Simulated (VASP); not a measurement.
Runs of VASP 6.6.1 on CsSrF3. The structure is cubic, space group Pm-3m (No. 221). Conventional cell: a = 4.763 Å, b = 4.763 Å, c = 4.763 Å, α = 90.00°, β = 90.00°, γ = 90.00°. Around Cs (site symmetry m-3m) lie 12 F at 3.37 Å. Sr (site symmetry m-3m) has 6 F at 2.38 Å as nearest neighbours. F (site symmetry 4/mmm) is surrounded by 2 Sr at 2.38 Å. The cell comes from a database or a generator and needn't be the stable form of this composition.

```tsv
task	level	cell	cutoff (eV)	smearing	gap on the mesh (eV)	pressure (GPa)
relaxation of the atoms	r2SCAN	atoms relaxed from: atoms moved at random, drawn with an rms of 0.02 Å	520	gaussian 0.05 eV	7.15	0.2
single point	r2SCAN	as given	520	fermi-dirac 0.05 eV	7.15	0.1
relaxation of cell and atoms	rSCAN	relaxed	600	gaussian 0.05 eV	(a)	0.0
relaxation of cell and atoms	r2SCAN	relaxed	600	gaussian 0.05 eV	7.16	0.1
```

Alike in all rows: potentials or basis VASP PAW PBE potentials, release 64 (Cs_sv, Sr_sv, F); no spin polarisation; k mesh 6 × 6 × 6.

Problem. Estimate the missing entries.

Solution. (a) 7.12.

Caveats: the PAW data sets were made with another functional, which shifts forces and pressure a little; spin-orbit coupling is left out, which moves the levels of the heavy elements; the relaxation stopped at its first step, so nothing moved (some runs).

A k mesh can miss the band edges, and the runs leave out spin-orbit coupling on Cs, Sr.

Wall times with 5 atoms in the input: r2SCAN single point, 1.7 min; r2SCAN cell relaxation, 2.3 min; rSCAN cell relaxation, 3.6 min; r2SCAN relaxation, 13 min. They ran on one MPI rank of Intel Xeon 6975P-C (Granite Rapids). Launch command: `mpirun -np 1 vasp_std > vasp.out`. The times give a sense of scale, and aren't a controlled comparison. The hosts were shared, so the times are rough.
